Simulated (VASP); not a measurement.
# NbB2 (P6/mmm) in VASP: notebook, part 2 of 2

VASP 6.6.1. The steps go on from the part before.

### 3 Single point, PBEsol (volume scaled by 0.94, then relaxed in part)

File INCAR:

```
ALGO = Normal ; EDIFF = 1E-7
ENCUT = 520 ; GGA = PS
ISIF = 2 ; ISMEAR = 0
LASPH = T ; LCHARG = F
LREAL = F ; LWAVE = F
NBANDS = 16 ; NELM = 60
PREC = Accurate ; SIGMA = 0.1
```

File KPOINTS:

```
k-points
0
Gamma
  18 18 12
```

File POSCAR:

```
NbB2
1.0
    3.0383955944      0.0000000000      0.0000000000
   -1.5191977972      2.6313277715      0.0000000000
    0.0000000000      0.0000000000      3.2089188125
Nb B
1 2
Direct
    0.0000000000      0.0000000000      0.0000000000
    0.3333333333      0.6666666667      0.5000000000
    0.6666666667      0.3333333333      0.5000000000
```

Potentials or basis: VASP PAW PBE potentials, release 64 (Nb_sv, B).

On the command line:

```
$ cat potpaw_PBE.64/Nb_sv/POTCAR potpaw_PBE.64/B/POTCAR > POTCAR
$ mpirun -np 1 vasp_std > vasp.out
```

OUTCAR:

```text
EDIFF = 1E-7
   ENCUT = 520
   GGA = PS
   ISIF = 2
   ISMEAR = 0
   LASPH = T
   LREAL = F
   NELM = 60
   PREC = Accurate

 ion  position               nearest neighbor table
   1  0.000  0.000  0.000-   2 2.38   3 2.38   2 2.38   3 2.38   3 2.38   3 2.38   2 2.38   2 2.38
                             3 2.38   3 2.38   2 2.38   2 2.38
   2  0.333  0.667  0.500-   3 1.75   3 1.75   3 1.75   1 2.38   1 2.38   1 2.38   1 2.38   1 2.38
                             1 2.38
   3  0.667  0.333  0.500-   2 1.75   2 1.75   2 1.75   1 2.38   1 2.38   1 2.38   1 2.38   1 2.38
                             1 2.38

  LATTYP: Found a hexagonal cell.
 ALAT       =     3.0383955944
 C/A-ratio  =     1.0561227835

  Lattice vectors:

 A1 = (   3.0383955944,   0.0000000000,   0.0000000000)
 A2 = (  -1.5191977972,   2.6313277715,   0.0000000000)
 A3 = (   0.0000000000,   0.0000000000,   3.2089188125)

Analysis of symmetry for initial positions (statically):
=====================================================================
 Subroutine PRICEL returns:
 Original cell was already a primitive cell.

[... 167 lines left out ...]
  ---------------------------------------------------
  free energy    TOTEN  =       -27.30619732 eV

  energy without entropy =      -27.30165537  energy(sigma->0) =      -27.30392634

 E-fermi :  13.5524     XC(G=0): -13.5487

 val. band max:       13.5461822487   @ k =   0.1667   0.0556   0.0833
 cond. band min:      13.5625133957   @ k =   0.1667   0.1111   0.4167
 fundamental gap:      0.0163311469
 Fermi energy:        13.5524186695

 k-point     1 :       0.0000    0.0000    0.0000
  band No.  band energies     occupation
      1     -42.0410      2.00000
      2     -18.2734      2.00000
      3     -17.7592      2.00000
      4     -17.7592      2.00000
      5      -1.2294      2.00000
      6       8.7884      2.00000
[... 433 lines left out ...]
      3     -18.1066      2.00000
      4     -18.0415      2.00000
      5       2.3350      2.00000
      6       4.0594      2.00000
[... 8 lines left out ...]
     15      22.4373      0.00000
     16      22.5767      0.00000

 [... further k-points ...]
[... 5 lines left out ...]
  --------------------------------------------------------------------------------------
  -------------------------------------------------------------------------------------
  Total        3.3678013      3.3678013      3.3096510      0.0000000      0.0000000      0.0000000
  in kB      210.3192605    210.3192605    206.6877704      0.0000000      0.0000000      0.0000000
  external PRESSURE =     209.1087638 kB  Pullay stress =       0.0000000 kB

 VOLUME and BASIS-vectors are now :
 -----------------------------------------------------------------------------
  energy-cutoff  :      520.00
  volume of cell :       25.66
      direct lattice vectors                 reciprocal lattice vectors
     3.038395594  0.000000000  0.000000000     0.329121067  0.190018137  0.000000000
    -1.519197797  2.631327772  0.000000000     0.000000000  0.380036273  0.000000000
     0.000000000  0.000000000  3.208918812     0.000000000  0.000000000  0.311631443

 POSITION                                       TOTAL-FORCE (eV/Angst)
 -----------------------------------------------------------------------------------
      0.00000      0.00000      0.00000         0.000000      0.000000      0.000000
     -0.00000      1.75422      1.60446         0.000000      0.000000      0.000000
      1.51920      0.87711      1.60446        -0.000000      0.000000     -0.000000
 -----------------------------------------------------------------------------------
    total drift:                               -0.000000      0.000000      0.000000

  FREE ENERGIE OF THE ION-ELECTRON SYSTEM (eV)
  ---------------------------------------------------
  free  energy   TOTEN  =       -27.3061973199 eV

  energy  without entropy=      -27.3016553692  energy(sigma->0) =      -27.30392634
```

OSZICAR:

```text
N       E                     dE             d eps       ncg     rms          rms(c)
DAV:   1     0.138501342137E+03    0.13850E+03   -0.99759E+03  8288   0.118E+03
DAV:   2    -0.246334025324E+02   -0.16313E+03   -0.15803E+03 10176   0.399E+02
DAV:   3    -0.304072302980E+02   -0.57738E+01   -0.56538E+01 13112   0.653E+01
DAV:   4    -0.306043080208E+02   -0.19708E+00   -0.19672E+00 10552   0.111E+01
DAV:   5    -0.306099395329E+02   -0.56315E-02   -0.56286E-02 13432   0.164E+00    0.132E+01
DAV:   6    -0.272883240333E+02    0.33216E+01   -0.11473E+01 13728   0.267E+01    0.353E+00
DAV:   7    -0.273064209387E+02   -0.18097E-01   -0.39260E-01  9600   0.538E+00    0.223E+00
DAV:   8    -0.273071187863E+02   -0.69785E-03   -0.67469E-02 15456   0.214E+00    0.294E-01
DAV:   9    -0.273063499415E+02    0.76884E-03   -0.54283E-03 11912   0.723E-01    0.122E-01
DAV:  10    -0.273062092718E+02    0.14067E-03   -0.85864E-04 11544   0.286E-01    0.231E-02
DAV:  11    -0.273061983979E+02    0.10874E-04   -0.59785E-05 11832   0.887E-02    0.144E-02
DAV:  12    -0.273061971237E+02    0.12742E-05   -0.32384E-06 12336   0.175E-02    0.312E-03
DAV:  13    -0.273061973538E+02   -0.23013E-06   -0.34052E-07  9352   0.666E-03    0.187E-03
DAV:  14    -0.273061973199E+02    0.33943E-07   -0.62309E-08  6736   0.234E-03
   1 F= -.27306197E+02 E0= -.27303926E+02  d E =-.454195E-02
```

stdout:

```text
POSCAR found type information on POSCAR NbB
 POSCAR found :  2 types and       3 ions
 scaLAPACK will be used
 -----------------------------------------------------------------------------
|                                                                             |
|                                                                             |
|     You enforced a specific xc type in the INCAR file but a different       |
|     I HOPE YOU KNOW WHAT YOU ARE DOING!                                     |
|                                                                             |
 -----------------------------------------------------------------------------

 LDA part: xc-table for (Slater+PW92), standard interpolation
 POSCAR, INCAR and KPOINTS ok, starting setup
 FFT: planning ... GRIDC
 FFT: planning ... GRID_SOFT
 FFT: planning ... GRID
 WAVECAR not read
 entering main loop
```

Run time: 62 s. Hardware: 1 thread of Intel Xeon Platinum 8488C (Sapphire Rapids), shared host; peak memory 0.22 GiB.

Results:

```
Free energy : -27.3062 eV
Pressure    : 20.9 GPa
```

Levels at points of the mesh, in eV from the Fermi level:
```
           k point  band 5  band 6  band 7  band 8  band 9  band 10  band 11  band 12  band 13  band 14
(0.00, 0.00, 0.00)  -14.78   -4.76   -4.76   -4.69   -3.15     1.39     1.39     3.51     3.51     4.34
(0.50, 0.00, 0.00)  -11.05   -9.97   -5.55   -4.91   -4.50     0.37     1.80     2.75     3.45     6.28
(0.00, 0.00, 0.50)  -12.07   -9.03   -2.20   -2.20   -2.08    -2.08    -1.33    -1.33     0.94     4.15
(0.50, 0.00, 0.50)  -11.88   -8.34   -6.78   -6.29   -3.46     2.53     3.21     3.77     5.60     5.85
```

Caveat: the cell differs from its parent crystal (volume scaled by 0.94, then relaxed in part); the PAW data sets were made with another functional, which shifts forces and pressure a little.

### 4 Single point, PBEsol (volume scaled by 0.97, then relaxed in part)

File INCAR:

```
SYSTEM = NbB2
  PREC = Accurate
  ENCUT = 520
  EDIFF = 1E-6
  ISMEAR = 0
  SIGMA = 0.1
  LREAL = .FALSE.
  LASPH = .TRUE.
  NELM = 100
  ALGO = Normal
  ISIF = 2
  LWAVE = .FALSE.
  LCHARG = .TRUE.
  GGA = PS
  LELF = .TRUE.
  LVHAR = .TRUE.
  NBANDS = 16
```

File KPOINTS:

```
regular mesh
0
G
  18 18 12
  0 0 0
```

File POSCAR:

```
NbB2
1.0
    3.0680483363      0.0000000000      0.0000000000
   -1.5340241682      2.6570077993      0.0000000000
    0.0000000000      0.0000000000      3.2476322862
Nb B
1 2
Direct
    0.0000000000      0.0000000000      0.0000000000
    0.3333333333      0.6666666667      0.5000000000
    0.6666666667      0.3333333333      0.5000000000
```

On the command line:

```
$ cat potpaw_PBE.64/Nb_sv/POTCAR potpaw_PBE.64/B/POTCAR > POTCAR
$ mpirun -np 1 vasp_std > vasp.out
```

Run time: 49 s. Hardware: 1 thread of Intel Xeon Platinum 8488C (Sapphire Rapids), shared host; peak memory 0.22 GiB.

The run converged. Its results:

```yaml
Free_energy: -27.3839 eV
Pressure: 9.6 GPa
```

Stress tensor (GPa, compression positive):
```
9.67 0.00 0.00
0.00 9.67 0.00
0.00 0.00 9.35
```

Levels at points of the mesh, in eV from the Fermi level:
```
           k point  band 7  band 8  band 9  band 10  band 11  band 12
(0.00, 0.00, 0.00)   -4.60   -4.53   -3.14     1.32     1.32     3.36
(0.50, 0.00, 0.00)   -5.39   -4.73   -4.41     0.34     1.77     2.64
(0.00, 0.00, 0.50)   -2.12   -2.12   -1.99    -1.99    -1.28    -1.28
(0.50, 0.00, 0.50)   -6.58   -6.10   -3.47     2.38     3.07     3.65
```

Caveat: the cell differs from its parent crystal (volume scaled by 0.97, then relaxed in part); the PAW data sets were made with another functional, which shifts forces and pressure a little.

### 5 Single point, PBEsol

This run uses another cell than the first one, of 9.10 Å³/atom, 1.099 times its volume.

File INCAR:

```
ALGO     = Normal         # electronic algorithm
EDIFF    = 1E-7           # SCF threshold, eV
ENCUT    = 520            # plane-wave cutoff, eV
GGA      = PS             # functional
ISIF     = 2              # what is computed and relaxed
ISMEAR   = 0              # smearing method
LASPH    = T              # aspherical terms in the spheres
LCHARG   = F              # write CHGCAR
LREAL    = F              # projectors in reciprocal space
LWAVE    = F              # write WAVECAR
NBANDS   = 16             # bands
NELM     = 60             # most SCF steps
PREC     = Accurate       # precision mode
SIGMA    = 0.1            # smearing width, eV
```

File KPOINTS:

```
k-points
0
Gamma
  18 18 12
```

File POSCAR:

```
NbB2
1.0
    3.0967936318      0.0000000000      0.0000000000
   -1.5483968159      2.6819019554      0.0000000000
    0.0000000000      0.0000000000      3.2862074858
Nb B
1 2
Direct
    0.0000000000      0.0000000000      0.0000000000
    0.3333333333      0.6666666667      0.5000000000
    0.6666666667      0.3333333333      0.5000000000
```

On the command line:

```
$ cat potpaw_PBE.64/Nb_sv/POTCAR potpaw_PBE.64/B/POTCAR > POTCAR
$ mpirun -np 1 vasp_std > vasp.out
```

Run time: 58 s. Hardware: 1 thread of Intel Xeon Platinum 8488C (Sapphire Rapids), shared host; peak memory 0.23 GiB.

The run converged. Its results:

```
Free energy : -27.4079 eV
Pressure    : -0.2 GPa
```

Stress tensor (GPa, compression positive):
```
-0.09  0.00  0.00
 0.00 -0.09  0.00
 0.00  0.00 -0.36
```

Levels at points of the mesh, in eV from the Fermi level:
| k point | band 7 | band 8 | band 9 | band 10 | band 11 | band 12 |
| --- | --- | --- | --- | --- | --- | --- |
| (0.00, 0.00, 0.00) | -4.45 | -4.38 | -3.12 | 1.25 | 1.25 | 3.22 |
| (0.50, 0.00, 0.00) | -5.25 | -4.57 | -4.31 | 0.32 | 1.75 | 2.54 |
| (0.00, 0.00, 0.50) | -2.04 | -2.04 | -1.90 | -1.90 | -1.22 | -1.22 |
| (0.50, 0.00, 0.50) | -6.38 | -5.92 | -3.47 | 2.24 | 2.94 | 3.54 |

Caveat: the PAW data sets were made with another functional, which shifts forces and pressure a little.

### 6 Single point, PBEsol (volume scaled by 1.03, then relaxed in part)

File INCAR:

```
PREC = Accurate
ENCUT = 520
EDIFF = 1E-6
ISMEAR = 0
SIGMA = 0.1
LREAL = False
LASPH = True
NELM = 80
ALGO = Normal
ISIF = 2
LWAVE = False
LCHARG = True
GGA = PS
LELF = True
LVHAR = True
NBANDS = 16
```

File KPOINTS:

```
Automatic mesh
0
Gamma
  18 18 12
```

File POSCAR:

```
NbB2
1.0
    3.1246826377      0.0000000000      0.0000000000
   -1.5623413189      2.7060545430      0.0000000000
    0.0000000000      0.0000000000      3.3246421551
Nb B
1 2
Direct
    0.0000000000      0.0000000000      0.0000000000
    0.3333333333      0.6666666667      0.5000000000
    0.6666666667      0.3333333333      0.5000000000
```

Potentials or basis: VASP PAW PBE potentials, release 64 (Nb_sv, B).

On the command line:

```
$ cat potpaw_PBE.64/Nb_sv/POTCAR potpaw_PBE.64/B/POTCAR > POTCAR
$ mpirun -np 1 vasp_std > vasp.out
```

It took 58 s on 1 thread of Intel Xeon Platinum 8488C (Sapphire Rapids), shared host; peak memory 0.23 GiB.

It converged, with:

* Free energy: -27.3855 eV
* Pressure: -8.6 GPa

Stress tensor (GPa, compression positive):
```
-8.49  0.00  0.00
 0.00 -8.49  0.00
 0.00  0.00 -8.72
```

Levels at points of the mesh, in eV from the Fermi level:
```csv
k point,band 6,band 7,band 8,band 9,band 10,band 11,band 12,band 13
"(0.00, 0.00, 0.00)",-4.30,-4.30,-4.24,-3.11,1.19,1.19,3.09,3.09
"(0.50, 0.00, 0.00)",-9.77,-5.11,-4.41,-4.22,0.29,1.72,2.45,3.05
"(0.00, 0.00, 0.50)",-8.55,-1.96,-1.96,-1.81,-1.81,-1.18,-1.18,0.67
"(0.50, 0.00, 0.50)",-8.12,-6.20,-5.75,-3.46,2.10,2.82,3.43,4.94
```

Caveat: the cell differs from its parent crystal (volume scaled by 1.03, then relaxed in part); the PAW data sets were made with another functional, which shifts forces and pressure a little.

### 7 Overview

| task | cell | cutoff (eV) | gap on the mesh (eV) | pressure (GPa) |
| --- | --- | --- | --- | --- |
| relaxation of shape and atoms at fixed volume | relaxed from a = 3.006, b = 3.006, c = 3.174 Å, angles 90.0, 90.0, 120.0°, 3 atoms | 600 | none | 34.1 |
| single point | a = 3.038, b = 3.038, c = 3.209 Å, angles 90.0, 90.0, 120.0°, 3 atoms | 520 | none | 20.9 |
| single point | a = 3.068, b = 3.068, c = 3.248 Å, angles 90.0, 90.0, 120.0°, 3 atoms | 520 | none | 9.6 |
| single point | a = 3.097, b = 3.097, c = 3.286 Å, angles 90.0, 90.0, 120.0°, 3 atoms | 520 | none | -0.2 |
| single point | a = 3.125, b = 3.125, c = 3.325 Å, angles 90.0, 90.0, 120.0°, 3 atoms | 520 | none | -8.6 |

Alike in all rows: level PBEsol; potentials or basis VASP PAW PBE potentials, release 64 (Nb_sv, B); no spin polarisation; k mesh 18 × 18 × 12; smearing gaussian 0.1 eV.

Caveats: the PAW data sets were made with another functional, which shifts forces and pressure a little.

Absolute energies hang on the potentials; compare differences alone.
